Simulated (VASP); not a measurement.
Te2Au:

```
CELL_PARAMETERS angstrom
3.59735 -2.20730 0.00000
3.59735 2.20730 0.00000
-0.00336 0.00000 5.07030
ATOMIC_POSITIONS crystal
Te 0.68935 0.68935 0.28833
Te 0.31065 0.31065 0.71167
Au 0.00000 0.00000 0.00000
```

| Quantity | Value |
| --- | --- |
| Program | VASP 6.6.1 |
| Task | relaxation of cell and atoms |
| Functional | PBEsol |
| Potentials or basis | VASP PAW PBE potentials, release 64 (Te, Au) |
| Cutoff | 520 eV |
| k mesh | 8 × 8 × 6 |
| Occupations | gaussian, width 0.02 eV |
| Spin | no spin polarisation |

At the start: pressure -2.5 GPa; volume 26.84 Å³/atom.

Task: Where does the relaxation end?

Result: Over 32 steps the energy falls by 28.0 meV/atom and the volume is 25.40 Å³/atom (-5.4 %); space group C2/m (No. 12, to 0.05 Å).

The path:
| step | energy change (eV) | largest force (eV/Å) | pressure (GPa) | volume (Å³) |
| --- | --- | --- | --- | --- |
| 1 | 0.0000 | 0.1384 | -2.54 | 80.52 |
| 2 | -0.0476 | 0.2675 | 1.75 | 75.64 |
| 3 | -0.0512 | 0.2490 | 0.74 | 76.59 |
| 4 | -0.0609 | 0.1131 | -0.13 | 77.01 |
| 5 | -0.0609 | 0.1139 | -0.12 | 77.00 |
| 6 | -0.0667 | 0.1181 | -0.06 | 76.92 |
| 7 | -0.0754 | 0.1678 | 0.06 | 76.65 |
| 8 | -0.0754 | 0.1662 | 0.11 | 76.59 |
| 9 | -0.0776 | 0.0734 | -0.40 | 76.79 |
| 10 | -0.0776 | 0.0754 | -0.38 | 76.78 |
| 11 | -0.0815 | 0.0376 | 0.37 | 75.90 |
| 12 | -0.0816 | 0.0342 | 0.44 | 75.83 |
| 13 | -0.0829 | 0.0831 | -0.32 | 76.34 |
| 14 | -0.0833 | 0.0561 | -0.08 | 76.18 |
| 15 | -0.0838 | 0.0262 | 0.08 | 76.06 |
| 16 | -0.0838 | 0.0192 | 0.13 | 76.03 |
| 17 | -0.0839 | 0.0159 | -0.14 | 76.29 |
| 18 | -0.0840 | 0.0158 | -0.04 | 76.19 |
| 19 | -0.0840 | 0.0100 | 0.04 | 76.13 |
| 20 | -0.0840 | 0.0100 | 0.03 | 76.14 |
| 21 | -0.0840 | 0.0088 | -0.01 | 76.19 |
| 22 | -0.0840 | 0.0086 | -0.03 | 76.21 |
| 23 | -0.0840 | 0.0086 | -0.03 | 76.20 |
| 24 | -0.0840 | 0.0080 | 0.02 | 76.18 |
| 25 | -0.0840 | 0.0080 | 0.02 | 76.18 |
| 26 | -0.0840 | 0.0025 | -0.01 | 76.20 |
| 27 | -0.0840 | 0.0009 | -0.02 | 76.21 |
| 28 | -0.0840 | 0.0008 | -0.02 | 76.21 |
| 29 | -0.0840 | 0.0025 | 0.03 | 76.16 |
| 30 | -0.0840 | 0.0013 | 0.01 | 76.19 |
| 31 | -0.0840 | 0.0012 | 0.00 | 76.19 |
| 32 | -0.0840 | 0.0011 | 0.00 | 76.19 |

Final structure:
```
Te Au
1.0
     3.59000   -2.07890    0.00517
     3.59000    2.07890    0.00517
     0.00492    0.00000    5.10429
Te Au
2 1
Direct
  0.67494 0.67494 0.28964
  0.32506 0.32506 0.71036
  0.00000 0.00000 0.00000
```

Caveat: the PAW data sets were made with another functional, which shifts forces and pressure a little.

Run time: the PBEsol cell relaxation behind this (3 atoms in its input) took 19 min of wall time on one MPI rank of Intel Xeon Platinum 8375C (Ice Lake). Command: `mpirun -np 1 vasp_std > vasp.out`. The host was shared with other jobs.
